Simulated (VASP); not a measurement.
# BaPdO3 (Pm-3m) in VASP: relaxation of cell and atoms with PBEsol

Aim: the relaxation of cell and atoms of BaPdO3 with PBEsol.

Everything below comes from runs of VASP 6.6.1. Logs are shortened: lines on timing, memory, paths and dates and some standing lists are left out, and cuts for length are marked.

### 1 The cell of the first run

It takes space group Pm-3m (No. 221, cubic). Conventional cell: a = 4.128 Å, b = 4.128 Å, c = 4.128 Å, α = 90.00°, β = 90.00°, γ = 90.00°. Within 3.8 Å of Ba (site symmetry m-3m) lie 12 O at 2.92 Å and 8 Pd at 3.58 Å. Within 2.7 Å of Pd (site symmetry m-3m) lie 6 O at 2.06 Å. O (site symmetry 4/mmm) has 2 Pd at 2.06 Å within 2.7 Å.

### 2 Relaxation of cell and atoms, PBEsol

Contents of INCAR:

```
ALGO     = Normal         # electronic algorithm
EDIFF    = 1E-7           # SCF threshold, eV
EDIFFG   = -0.02          # ionic threshold
ENCUT    = 700            # plane-wave cutoff, eV
GGA      = PS             # functional
GGA_COMPAT= False        
IBRION   = 2              # ionic algorithm
ISIF     = 3              # what is computed and relaxed
ISMEAR   = -1             # smearing method
LASPH    = True           # aspherical terms in the spheres
LCHARG   = False          # write CHGCAR
LREAL    = False          # projectors in reciprocal space
LWAVE    = False          # write WAVECAR
NELM     = 120            # most SCF steps
NELMIN   = 4            
NSW      = 80             # ionic steps
PREC     = Accurate       # precision mode
SIGMA    = 0.02           # smearing width, eV
```

Contents of KPOINTS:

```
k-points
0
Gamma
  5 5 5
```

Contents of POSCAR:

```
BaPdO3
1.0
    4.1282670000      0.0000000000      0.0000000000
    0.0000000000      4.1282670000      0.0000000000
    0.0000000000      0.0000000000      4.1282670000
Ba Pd O
1 1 3
Direct
    0.0000000000      0.0000000000      0.0000000000
    0.5000000000      0.5000000000      0.5000000000
    0.0000000000      0.5000000000      0.5000000000
    0.5000000000      0.0000000000      0.5000000000
    0.5000000000      0.5000000000      0.0000000000
```

Potentials or basis: VASP PAW PBE potentials, release 64 (Ba_sv, Pd_sv_GW, O).

Run with:

```
> cat potpaw_PBE.64/Ba_sv/POTCAR potpaw_PBE.64/Pd_sv_GW/POTCAR potpaw_PBE.64/O/POTCAR > POTCAR
> mpirun -np 1 vasp_std > vasp.out
```

OUTCAR:

```text
EDIFF = 1E-7
   EDIFFG = -0.02
   ENCUT = 700
   GGA = PS
   IBRION = 2
   ISIF = 3
   ISMEAR = -1
   LASPH = True
   LREAL = False
   NELM = 120
   NELMIN = 4
   NSW = 80
   PREC = Accurate

 ion  position               nearest neighbor table
   1  0.000  0.000  0.000-   3 2.92   4 2.92   5 2.92   3 2.92   4 2.92   3 2.92   5 2.92   3 2.92
                             4 2.92   5 2.92   4 2.92   5 2.92   2 3.58   2 3.58   2 3.58   2 3.58
   2  0.500  0.500  0.500-   3 2.06   4 2.06   5 2.06   5 2.06   4 2.06   3 2.06   1 3.58   1 3.58
                             1 3.58   1 3.58   1 3.58   1 3.58   1 3.58   1 3.58
   3  0.000  0.500  0.500-   2 2.06   2 2.06   1 2.92   1 2.92   1 2.92   1 2.92
   4  0.500  0.000  0.500-   2 2.06   2 2.06   1 2.92   1 2.92   1 2.92   1 2.92
   5  0.500  0.500  0.000-   2 2.06   2 2.06   1 2.92   1 2.92   1 2.92   1 2.92

  LATTYP: Found a simple cubic cell.
 ALAT       =     4.1282670000

  Lattice vectors:

 A1 = (   4.1282670000,   0.0000000000,   0.0000000000)
 A2 = (   0.0000000000,   4.1282670000,   0.0000000000)
 A3 = (   0.0000000000,   0.0000000000,   4.1282670000)

Analysis of symmetry for initial positions (statically):
=====================================================================
 Subroutine PRICEL returns:
 Original cell was already a primitive cell.

 Routine SETGRP: Setting up the symmetry group for a
 simple cubic supercell.

 Subroutine GETGRP returns: Found 48 space group operations
 (whereof 48 operations were pure point group operations)
 out of a pool of 48 trial point group operations.

The static configuration has the point symmetry O_h .

Analysis of symmetry for dynamics (positions and initial velocities):
=====================================================================
 Subroutine PRICEL returns:
 Original cell was already a primitive cell.

 Routine SETGRP: Setting up the symmetry group for a
 simple cubic supercell.

 Subroutine GETGRP returns: Found 48 space group operations
 (whereof 48 operations were pure point group operations)
 out of a pool of 48 trial point group operations.

The dynamic configuration has the point symmetry O_h .

 Subroutine INISYM returns: Found 48 space group operations
 (whereof 48 operations are pure point group operations),
 and found     1 'primitive' translations

----------------------------------------------------------------------------------------

                                     Primitive cell

  volume of cell :      70.3564

  direct lattice vectors                    reciprocal lattice vectors
     4.128267000  0.000000000  0.000000000     0.242232394  0.000000000  0.000000000
     0.000000000  4.128267000  0.000000000     0.000000000  0.242232394  0.000000000
     0.000000000  0.000000000  4.128267000     0.000000000  0.000000000  0.242232394

  length of vectors
     4.128267000  4.128267000  4.128267000     0.242232394  0.242232394  0.242232394

  position of ions in fractional coordinates (direct lattice)
     0.000000000  0.000000000  0.000000000
     0.500000000  0.500000000  0.500000000
     0.000000000  0.500000000  0.500000000
     0.500000000  0.000000000  0.500000000
     0.500000000  0.500000000  0.000000000

  ion indices of the primitive-cell ions
   primitive index   ion index
                 1           1
                 2           2
                 3           3
                 4           4
                 5           5

----------------------------------------------------------------------------------------

 KPOINTS: k-points

Automatic generation of k-mesh.
 Grid dimensions read from file:
 generate k-points for:    5    5    5

 Generating k-lattice:

  Cartesian coordinates                     Fractional coordinates (reciprocal lattice)
     0.048446479  0.000000000  0.000000000     0.200000000  0.000000000  0.000000000
     0.000000000  0.048446479  0.000000000     0.000000000  0.200000000  0.000000000
     0.000000000  0.000000000  0.048446479     0.000000000  0.000000000  0.200000000

  Length of vectors
     0.048446479  0.048446479  0.048446479

  Shift w.r.t. Gamma in fractional coordinates (k-lattice)
     0.000000000  0.000000000  0.000000000

 Subroutine IBZKPT returns following result:
 ===========================================

 Found     10 irreducible k-points:

 Following reciprocal coordinates:
            Coordinates               Weight
  0.000000  0.000000  0.000000      1.000000
  0.200000  0.000000  0.000000      6.000000
  0.400000  0.000000  0.000000      6.000000
  0.200000  0.200000  0.000000     12.000000
  0.400000  0.200000  0.000000     24.000000
  0.400000  0.400000  0.000000     12.000000
  0.200000  0.200000  0.200000      8.000000
  0.400000  0.200000  0.200000     24.000000
  0.400000  0.400000  0.200000     24.000000
  0.400000  0.400000  0.400000      8.000000
   k-points           NKPTS =     10   k-points in BZ     NKDIM =     10   number of bands    NBANDS=     27
   number of dos      NEDOS =    301   number of ions     NIONS =      5
   total plane-waves  NPLWV =  46656
   dimension x,y,z NGX =    36 NGY =   36 NGZ =   36
   dimension x,y,z NGXF=    72 NGYF=   72 NGZF=   72
   ions per type =               1   1   3
   NGX,Y,Z   is equivalent  to a cutoff of  14.50, 14.50, 14.50 a.u.
   NGXF,Y,Z  is equivalent  to a cutoff of  28.99, 28.99, 28.99 a.u.
 SYSTEM =  unknown system
   PREC   = accura    normal or accurate (medium, high low for compatibility)
   ISTART =      0    job   : 0-new  1-cont  2-samecut
   ICHARG =      2    charge: 1-file 2-atom 10-const
   ISPIN  =      1    spin polarized calculation?
   LNONCOLLINEAR =      F non collinear calculations
   LSORBIT =      F    spin-orbit coupling
   LASPH  =      T    aspherical Exc in radial PAW
   ENCUT  =  700.0 eV  51.45 Ry    7.17 a.u.   8.91  8.91  8.91*2*pi/ulx,y,z
   NELM   =    120;   NELMIN=  4; NELMDL= -5     # of ELM steps
   EDIFF  = 0.1E-06   stopping-criterion for ELM
   LREAL  =      F    real-space projection
   EDIFFG = -.2E-01   stopping-criterion for IOM
   NSW    =     80    number of steps for IOM
   IBRION =      2    ionic relax: 0-MD 1-quasi-New 2-CG
   NFREE  =      1    steps in history (QN), initial steepest desc. (CG)
   ISIF   =      3    stress and relaxation
   ISYM   =      2    0-nonsym 1-usesym 2-fastsym
   POTIM  = 0.5000    time-step for ionic-motion
   TEBEG  =    0.0;   TEEND  =   0.0 temperature during run
   PSTRESS=    0.0 pullay stress
   NELECT =      46.0000    total number of electrons
   NUPDOWN=      -1.0000    fix difference up-down
   EMIN   =  10.00;   EMAX   =-10.00  energy-range for DOS
   EFERMI =   0.00;   METHOD = LEGACY
   ISMEAR =    -1;   SIGMA  =   0.02  broadening in eV -4-tet -1-fermi 0-gaus
   EFERMI_NEDOS =   21; number of points for ismear=-14 and -15
   IALGO  =     38    algorithm
   IMIX   =      4    mixing-type and parameters
     AMIX     =   0.40;   BMIX     =  1.00
     AMIX_MAG =   1.60;   BMIX_MAG =  1.00
  volume/ion in A,a.u.               =      14.07        94.96
  Fermi-wavevector in a.u.,A,eV,Ry     =   1.420887  2.685088 27.469088  2.018921
  Thomas-Fermi vector in A             =   2.541755
   LORBIT       =      0    0 simple, 1 ext, 2 COOP (PROOUT), +10 PAW based schemes
   GGA     = PS    functional components
   LHFCALC =     F    Hartree Fock is set to
   AEXX    =    0.0000 exact exchange contribution
   IVDW    =     0    specifies the selected vdW correction
   LEPSILON=     F    determine dielectric tensor
   LRPA    =     F    only Hartree local field effects (RPA)
 conjugate gradient relaxation of ions
 non-spin polarized calculation
  energy-cutoff  :      700.00
  volume of cell :       70.36
 maximum number of plane-waves:      2986
 NGX is ok and might be reduce to    36
   NGX = 17   NGY = 17   NGZ = 17

--------------------------------------- Ionic step        1  -------------------------------------------

 number of electron      45.9999987 magnetization

 Free energy of the ion-electron system (eV)
  ---------------------------------------------------
  ext. energy  EPLUGINS =         0.00000000
  ---------------------------------------------------
  free energy    TOTEN  =       -29.09382533 eV

  energy without entropy =      -29.07603393  energy(sigma->0) =      -29.08492963

------------------------ aborting loop because EDIFF is reached ----------------------------------------

  FORCE on cell =-STRESS in cart. coord.  units (eV):
  Direction    XX          YY          ZZ          XY          YZ          ZX
  --------------------------------------------------------------------------------------
  -------------------------------------------------------------------------------------
  Total       -3.3209035     -3.3209035     -3.3209035     -0.0000000      0.0000000      0.0000000
  in kB      -75.6246728    -75.6246728    -75.6246728     -0.0000000      0.0000000      0.0000000
  external PRESSURE =     -75.6246728 kB  Pullay stress =       0.0000000 kB

 VOLUME and BASIS-vectors are now :
 -----------------------------------------------------------------------------
  energy-cutoff  :      700.00
  volume of cell :       70.36
      direct lattice vectors                 reciprocal lattice vectors
     4.128267000  0.000000000  0.000000000     0.242232394  0.000000000  0.000000000
     0.000000000  4.128267000  0.000000000     0.000000000  0.242232394  0.000000000
     0.000000000  0.000000000  4.128267000     0.000000000  0.000000000  0.242232394
[... 40 lines left out ...]
 POSITION                                       TOTAL-FORCE (eV/Angst)
 -----------------------------------------------------------------------------------
      0.00000      0.00000      0.00000         0.000000      0.000000      0.000000
      1.99799      1.99799      1.99799        -0.000000      0.000000      0.000000
     -0.00000      1.99799      1.99799        -0.000000      0.000000      0.000000
      1.99799      0.00000      1.99799         0.000000      0.000000      0.000000
      1.99799      1.99799      0.00000         0.000000      0.000000      0.000000
 -----------------------------------------------------------------------------------
    total drift:                                0.000000      0.000000      0.000000

  FREE ENERGIE OF THE ION-ELECTRON SYSTEM (eV)
  ---------------------------------------------------
  free  energy   TOTEN  =       -29.1598525406 eV

  energy  without entropy=      -29.1429127301  energy(sigma->0) =      -29.15138264

--------------------------------------- Ionic step        3  -------------------------------------------

 number of electron      46.0000000 magnetization

 Free energy of the ion-electron system (eV)
  ---------------------------------------------------
  ext. energy  EPLUGINS =         0.00000000
  ---------------------------------------------------
  free energy    TOTEN  =       -29.19714583 eV

  energy without entropy =      -29.17764378  energy(sigma->0) =      -29.18739481

 E-fermi :   3.6149     XC(G=0): -11.6610

 val. band max:        3.6038667460   @ k =   0.4000   0.2000   0.2000
 cond. band min:       3.6189154273   @ k =   0.4000   0.4000   0.0000
 fundamental gap:      0.0150486813
 Fermi energy:         3.6149059824

 k-point     1 :       0.0000    0.0000    0.0000
  band No.  band energies     occupation
      1     -81.7898      2.00000
      2     -47.4857      2.00000
      3     -47.4857      2.00000
      4     -47.4857      2.00000
      5     -21.4242      2.00000
      6     -13.9073      2.00000
[... 19 lines left out ...]
     26       8.3394      0.00000
     27       8.3394      0.00000
[... 290 lines left out ...]
 POSITION                                       TOTAL-FORCE (eV/Angst)
 -----------------------------------------------------------------------------------
      0.00000      0.00000      0.00000         0.000000      0.000000      0.000000
      2.02228      2.02228      2.02228        -0.000000      0.000000      0.000000
     -0.00000      2.02228      2.02228        -0.000000      0.000000      0.000000
      2.02228      0.00000      2.02228         0.000000      0.000000      0.000000
      2.02228      2.02228      0.00000         0.000000      0.000000      0.000000
 -----------------------------------------------------------------------------------
    total drift:                                0.000000      0.000000      0.000000

  FREE ENERGIE OF THE ION-ELECTRON SYSTEM (eV)
  ---------------------------------------------------
  free  energy   TOTEN  =       -29.1971458346 eV

  energy  without entropy=      -29.1776437795  energy(sigma->0) =      -29.18739481

 reached required accuracy - stopping structural energy minimisation
```

It took 2.1 min on 1 thread of Intel Xeon Platinum 8259CL at 2.50GHz (Skylake/Cascade Lake), shared host; peak memory 0.24 GiB.

Results:

- Free energy: -29.1971 eV
- Relaxed volume: 13.23 Å³/atom
- Relaxed cell: a = 4.045 Å, b = 4.045 Å, c = 4.045 Å, α = 90.00°, β = 90.00°, γ = 90.00°
- Space group after relaxing (to 0.1 Å): Pm-3m (No. 221)
- Energy gained by relaxing: 20.7 meV/atom
- Ionic steps: 3
- Pressure after relaxing: -0.1 GPa
- Band gap on the k mesh: zero (bands 23 and 24 overlap by 1.10 eV)

Step by step:
| step | energy change (eV) | largest force (eV/Å) | pressure (GPa) | volume (Å³) |
| --- | --- | --- | --- | --- |
| 1 | 0.0000 | 0.0000 | -7.56 | 70.36 |
| 2 | -0.0660 | 0.0000 | 5.39 | 63.81 |
| 3 | -0.1033 | 0.0000 | -0.06 | 66.16 |

Final structure:
```
Ba Pd O
1.0
     4.04456    0.00000    0.00000
     0.00000    4.04456    0.00000
     0.00000    0.00000    4.04456
Ba Pd O
1 1 3
Direct
  0.00000 0.00000 0.00000
  0.50000 0.50000 0.50000
  0.00000 0.50000 0.50000
  0.50000 0.00000 0.50000
  0.50000 0.50000 0.00000
```

Caveat: the PAW data sets were made with another functional, which shifts forces and pressure a little; spin-orbit coupling is left out, which moves the levels of the heavy elements.
